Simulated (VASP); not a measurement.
# Energy against moment in Dysprosium, part 3 of 3

Aim: the energy of Dysprosium as a function of its total moment. The start is a cell from a database of measured crystal structures.

VASP 6.6.1, plane waves and PAW; the level of theory is named at each step.

Still holding for the runs below: The magnetic state follows from one typed start and may not be the lowest. The k-mesh is coarse for a metal. Without U or exact exchange the f electrons of Dy come out too delocalised, which can shrink the cell and pin f bands at the Fermi level.

So far. Step 6 (Fixed spin moment, fixed moment 6.15): Energy at zero smearing: -14.58033 eV. Step 6 (Fixed spin moment, fixed moment 6.15): The run ends at a pressure of 4.41 GPa.

## (7) Fixed spin moment, fixed moment 8.21

Level of this step: PBE, spin-polarised, total moment fixed; plane waves and PAW (Dy) (VASP).

The input, INCAR:

```
SYSTEM = Dy
PREC = Accurate
ENCUT = 410
EDIFF = 1E-06
NELM = 150
ISMEAR = 1
SIGMA = 0.05
LREAL = .FALSE.
ALGO = Normal
GGA = PE
NBANDS = 31
ISPIN = 2
MAGMOM = 4.11 4.11
LASPH = .TRUE.
LMAXMIX = 6
AMIX = 0.2
BMIX = 1E-04
AMIX_MAG = 0.8
BMIX_MAG = 1E-04
LORBIT = 11
LWAVE = .FALSE.
LCHARG = .FALSE.
NUPDOWN = 8.21
```

The input, POSCAR:

```
Dy
1.0
    3.5903000000      0.0000000000      0.0000000000
   -1.7951500000      3.1092910072      0.0000000000
    0.0000000000      0.0000000000      5.6475000000
Dy
2
Direct
    0.6666666667      0.3333333333      0.7500000000
    0.3333333333      0.6666666667      0.2500000000
```

The input, KPOINTS:

```
Automatic mesh
0
Gamma
8 8 5
0 0 0
```

Potentials, in the order of the species: Dy (PBE family, release 64).

On the command line:

```
$ mpirun -np 1 vasp_std
```

What it wrote:

```text
[... set-up lines as in an earlier step ...]
 entering main loop
       N       E                     dE             d eps       ncg     rms          rms(c)
DAV:   1     0.246575785473E+03    0.24658E+03   -0.11543E+04  5306   0.522E+03
DAV:   2     0.345584781396E+02   -0.21202E+03   -0.19744E+03  5026   0.487E+02
DAV:   3    -0.437114580565E+01   -0.38930E+02   -0.37231E+02  5963   0.139E+02
DAV:   4    -0.112218437325E+02   -0.68507E+01   -0.66120E+01  7289   0.490E+01
[...]
DAV:  20    -0.155032771508E+02    0.16669E-05   -0.30956E-05  6832   0.146E-01    0.618E-02
DAV:  21    -0.155032732495E+02    0.39013E-05   -0.95626E-06  5860   0.931E-02    0.335E-02
DAV:  22    -0.155032723770E+02    0.87244E-06   -0.49763E-06  4544   0.572E-02
   1 F= -.15503272E+02 E0= -.15503038E+02  d E =-.703059E-03  mag=     8.2100
```

It took 62 s on 1 MPI rank of Intel Xeon 6975P-C (Granite Rapids), shared host; peak memory 0.22 GiB.

From OUTCAR (step 7):

```text
  Total        0.2418833      0.2418833      1.1270668      0.0000000      0.0000000      0.0000000
  in kB        6.1470698      6.1470698     28.6425645      0.0000000      0.0000000      0.0000000
  external PRESSURE =      13.6455681 kB  Pullay stress =       0.0000000 kB

 POSITION                                       TOTAL-FORCE (eV/Angst)
 -----------------------------------------------------------------------------------
      1.79515      1.03643      4.23562        -0.000000      0.000000      0.000000
     -0.00000      2.07286      1.41187         0.000000     -0.000000      0.000000
 -----------------------------------------------------------------------------------
    total drift:                               -0.000000      0.000000     -0.000000

  FREE ENERGIE OF THE ION-ELECTRON SYSTEM (eV)
  ---------------------------------------------------
  free  energy   TOTEN  =       -15.5032723770 eV

  energy  without entropy=      -15.5025693177  energy(sigma->0) =      -15.50303802

 magnetization (x)
# of ion       s       p       d       f       tot
--------------------------------------------------
    1        0.005  -0.089  -0.112   4.524   4.328
    2        0.005  -0.089  -0.112   4.524   4.328
--------------------------------------------------
tot          0.010  -0.178  -0.225   9.049   8.656

[... 2 parts as in an earlier step ...]

[... 1 further part left out ...]
[key lines of the parts left out:]
E-fermi :   3.0472
```

Spin moment in the PAW sphere by atom:

| atom | spin moment in the PAW sphere (μB) |
| --- | --- |
| Dy1 | 4.33 |
| Dy2 | 4.33 |

Energy at zero smearing: -15.50304 eV.

The run ends at a pressure of 1.36 GPa.

## (8) Fixed spin moment, fixed moment 10.26

Changes to INCAR since step 7:

```diff
@@ -12,3 +12,3 @@
 ISPIN = 2
-MAGMOM = 4.11 4.11
+MAGMOM = 5.13 5.13
 LASPH = .TRUE.
@@ -22,2 +22,2 @@
 LCHARG = .FALSE.
-NUPDOWN = 8.21
+NUPDOWN = 10.26
```

POSCAR is that of step 7.

KPOINTS is that of step 7.

On the command line:

```
$ mpirun -np 1 vasp_std
```

What it wrote:

```text
[... set-up lines as in an earlier step ...]
 entering main loop
       N       E                     dE             d eps       ncg     rms          rms(c)
DAV:   1     0.252886208436E+03    0.25289E+03   -0.11780E+04  5329   0.527E+03
DAV:   2     0.345988300296E+02   -0.21829E+03   -0.20412E+03  5012   0.510E+02
DAV:   3    -0.563789594656E+01   -0.40237E+02   -0.38666E+02  5946   0.142E+02
DAV:   4    -0.125924942233E+02   -0.69546E+01   -0.67705E+01  7342   0.499E+01
[...]
DAV:  17    -0.156481897647E+02   -0.15452E-04   -0.10174E-04  7000   0.149E-01    0.381E-01
DAV:  18    -0.156481941855E+02   -0.44208E-05   -0.31780E-05  6856   0.656E-02    0.279E-01
DAV:  19    -0.156481939278E+02    0.25771E-06   -0.43922E-06  3544   0.279E-02
   1 F= -.15648194E+02 E0= -.15648160E+02  d E =-.102512E-03  mag=    10.2600
```

It took 51 s on 1 MPI rank; peak memory 0.22 GiB.

OUTCAR, selected parts (step 8):

```text
  Total        0.3523467      0.3523467      1.0601828      0.0000000      0.0000000     -0.0000000
  in kB        8.9543171      8.9543171     26.9428169      0.0000000      0.0000000     -0.0000000
  external PRESSURE =      14.9504837 kB  Pullay stress =       0.0000000 kB

 POSITION                                       TOTAL-FORCE (eV/Angst)
 -----------------------------------------------------------------------------------
      1.79515      1.03643      4.23562        -0.000000      0.000000      0.000000
     -0.00000      2.07286      1.41187         0.000000      0.000000      0.000000
 -----------------------------------------------------------------------------------
    total drift:                               -0.000000      0.000000     -0.000000

  FREE ENERGIE OF THE ION-ELECTRON SYSTEM (eV)
  ---------------------------------------------------
  free  energy   TOTEN  =       -15.6481939278 eV

  energy  without entropy=      -15.6480914162  energy(sigma->0) =      -15.64815976

 magnetization (x)
# of ion       s       p       d       f       tot
--------------------------------------------------
    1        0.012  -0.026   0.163   4.623   4.772
    2        0.012  -0.026   0.163   4.623   4.772
--------------------------------------------------
tot          0.024  -0.052   0.325   9.247   9.544

[... 2 parts as in an earlier step ...]

[... 1 further part left out ...]
[key lines of the parts left out:]
E-fermi :   2.6446
```

Spin moment in the PAW sphere by atom:

| atom | spin moment in the PAW sphere (μB) |
| --- | --- |
| Dy1 | 4.77 |
| Dy2 | 4.77 |

Energy at zero smearing: -15.64816 eV.

The run ends at a pressure of 1.50 GPa.

## (9) Fixed spin moment, fixed moment 12.31

Changes to INCAR since step 8:

```diff
@@ -12,3 +12,3 @@
 ISPIN = 2
-MAGMOM = 5.13 5.13
+MAGMOM = 6.16 6.16
 LASPH = .TRUE.
@@ -22,2 +22,2 @@
 LCHARG = .FALSE.
-NUPDOWN = 10.26
+NUPDOWN = 12.31
```

POSCAR is that of step 8.

KPOINTS is that of step 8.

On the command line:

```
$ mpirun -np 1 vasp_std
```

What it wrote:

```text
[... set-up lines as in an earlier step ...]
 entering main loop
       N       E                     dE             d eps       ncg     rms          rms(c)
DAV:   1     0.261650355109E+03    0.26165E+03   -0.11998E+04  5313   0.532E+03
DAV:   2     0.355586363318E+02   -0.22609E+03   -0.21314E+03  5015   0.532E+02
DAV:   3    -0.634629612353E+01   -0.41905E+02   -0.40406E+02  5929   0.146E+02
DAV:   4    -0.134574068764E+02   -0.71111E+01   -0.69809E+01  7328   0.506E+01
[...]
DAV:  23    -0.150151464630E+02   -0.63521E-05   -0.18255E-05  6137   0.311E-02    0.128E-01
DAV:  24    -0.150151487160E+02   -0.22530E-05   -0.16672E-06  3840   0.167E-02    0.821E-02
DAV:  25    -0.150151493605E+02   -0.64449E-06   -0.14201E-06  3644   0.257E-02
   1 F= -.15015149E+02 E0= -.15015360E+02  d E =0.631543E-03  mag=    12.3100
```

It took 68 s on 1 MPI rank; peak memory 0.22 GiB.

Parts of OUTCAR (step 9):

```text
  Total        1.0177540      1.0177540      1.7732035     -0.0000000     -0.0000000      0.0000000
  in kB       25.8645580     25.8645580     45.0630747     -0.0000000     -0.0000000      0.0000000
  external PRESSURE =      32.2640636 kB  Pullay stress =       0.0000000 kB

  FREE ENERGIE OF THE ION-ELECTRON SYSTEM (eV)
  ---------------------------------------------------
  free  energy   TOTEN  =       -15.0151493605 eV

  energy  without entropy=      -15.0157809039  energy(sigma->0) =      -15.01535987

 magnetization (x)
# of ion       s       p       d       f       tot
--------------------------------------------------
    1        0.025   0.035   0.421   4.746   5.228
    2        0.025   0.035   0.421   4.746   5.228
--------------------------------------------------
tot          0.051   0.070   0.842   9.492  10.455

[... 3 parts as in an earlier step ...]

[... 1 further part left out ...]
[key lines of the parts left out:]
E-fermi :   2.2054
```

Spin moment in the PAW sphere by atom:

| atom | spin moment in the PAW sphere (μB) |
| --- | --- |
| Dy1 | 5.23 |
| Dy2 | 5.23 |

Energy at zero smearing: -15.01536 eV.

The run ends at a pressure of 3.23 GPa.

## (10) Fixed spin moment, fixed moment 14.36

Changes to INCAR since step 9:

```diff
@@ -12,3 +12,3 @@
 ISPIN = 2
-MAGMOM = 6.16 6.16
+MAGMOM = 7.18 7.18
 LASPH = .TRUE.
@@ -22,2 +22,2 @@
 LCHARG = .FALSE.
-NUPDOWN = 12.31
+NUPDOWN = 14.36
```

POSCAR is that of step 9.

KPOINTS is that of step 9.

On the command line:

```
$ mpirun -np 1 vasp_std
```

What it wrote:

```text
[... set-up lines as in an earlier step ...]
 entering main loop
       N       E                     dE             d eps       ncg     rms          rms(c)
DAV:   1     0.272517681800E+03    0.27252E+03   -0.12238E+04  5313   0.538E+03
DAV:   2     0.373113827015E+02   -0.23521E+03   -0.22321E+03  5047   0.556E+02
DAV:   3    -0.620959028617E+01   -0.43521E+02   -0.42042E+02  5794   0.150E+02
DAV:   4    -0.137631600991E+02   -0.75536E+01   -0.74348E+01  7342   0.528E+01
[...]
DAV:  71    -0.134962803535E+02    0.25124E-04   -0.50038E-05  5617   0.137E-01    0.535E-01
DAV:  72    -0.134962825610E+02   -0.22075E-05   -0.30230E-05  6860   0.301E-02    0.578E-01
DAV:  73    -0.134962824555E+02    0.10552E-06   -0.92988E-07  3189   0.132E-02
   1 F= -.13496282E+02 E0= -.13496118E+02  d E =-.491900E-03  mag=    14.3600
```

The job ended after 3.2 min (1 MPI rank; peak memory 0.22 GiB).

OUTCAR, selected parts (step 10):

```text
  Total        1.4419005      1.4419005      2.9630683      0.0000000      0.0000000      0.0000000
  in kB       36.6435475     36.6435475     75.3015459      0.0000000      0.0000000      0.0000000
  external PRESSURE =      49.5295470 kB  Pullay stress =       0.0000000 kB

  FREE ENERGIE OF THE ION-ELECTRON SYSTEM (eV)
  ---------------------------------------------------
  free  energy   TOTEN  =       -13.4962824555 eV

  energy  without entropy=      -13.4957905556  energy(sigma->0) =      -13.49611849

 magnetization (x)
# of ion       s       p       d       f       tot
--------------------------------------------------
    1        0.059   0.086   0.688   4.852   5.686
    2        0.059   0.086   0.688   4.852   5.686
--------------------------------------------------
tot          0.118   0.172   1.377   9.705  11.372

[... 3 parts as in an earlier step ...]

[... 1 further part left out ...]
[key lines of the parts left out:]
E-fermi :   1.9398
```

Spin moment in the PAW sphere by atom:

| atom | spin moment in the PAW sphere (μB) |
| --- | --- |
| Dy1 | 5.69 |
| Dy2 | 5.69 |

EDIFF was met while the residual of the charge density, rms(c), still stood at 0.06, so the density had not settled and the numbers of this run are doubtful.

Energy at zero smearing: -13.49612 eV.

## (11) Summary

This step: fixed spin moments, PBE; plane waves and PAW (VASP 6.6.1).

Derived from the runs above.

Numbers from this step:

- free moment: 9.574 μB
- magnetic energy: 2696 meV/magnetic atom

The energy above the free run by moment of the cell:

| moment of the cell (μB) | energy above the free run (meV/magnetic atom) |
| --- | --- |
| 0.00 | 2696 |
| 2.05 | 2269 |
| 4.10 | 1419 |
| 6.15 | 542 |
| 8.21 | 80.7 |
| 10.26 | 8.12 |
| 12.31 | 325 |
| 14.36 | 1084 |

## (12) Summary of results

- free moment: 9.57 μB

In words: The 4f electrons of Dy run in the valence without U or exact exchange, which tends to pin them at the Fermi level with wrong fillings; moments, orders and energies that hang on them are not reliable. In 1 of the runs the charge density had not settled when EDIFF was met, so its numbers are doubtful. Left free, the cell holds 9.57 μB. Forcing 14.36 μB costs 1084 meV for each atom counted as magnetic, from the free run. The run held at no total moment keeps moments in the spheres of its atoms, balanced elsewhere in the cell, so its energy is that of a compensated state and not of one without magnetism. The free state lies below the one held at no total moment, by the amount in the table.

[Lines on the potential files, build, host, timing and source positions are cut from VASP's logs without a mark.]

[Logs are printed without paths, hosts, clocks, repeated set-up lines and the standing remarks that a program may print on its own settings, such as how far it seeks lower states.]

[Hosts, paths, dates, database ids (printed as entryN), source tags and the programs' standing remarks are cut or masked in the printed files.]

[In band tables of VASP the shares of atoms and orbitals are scaled to a sum of 1 inside the atoms' spheres.]

[Runs that stopped without an error message from VASP are left out.]
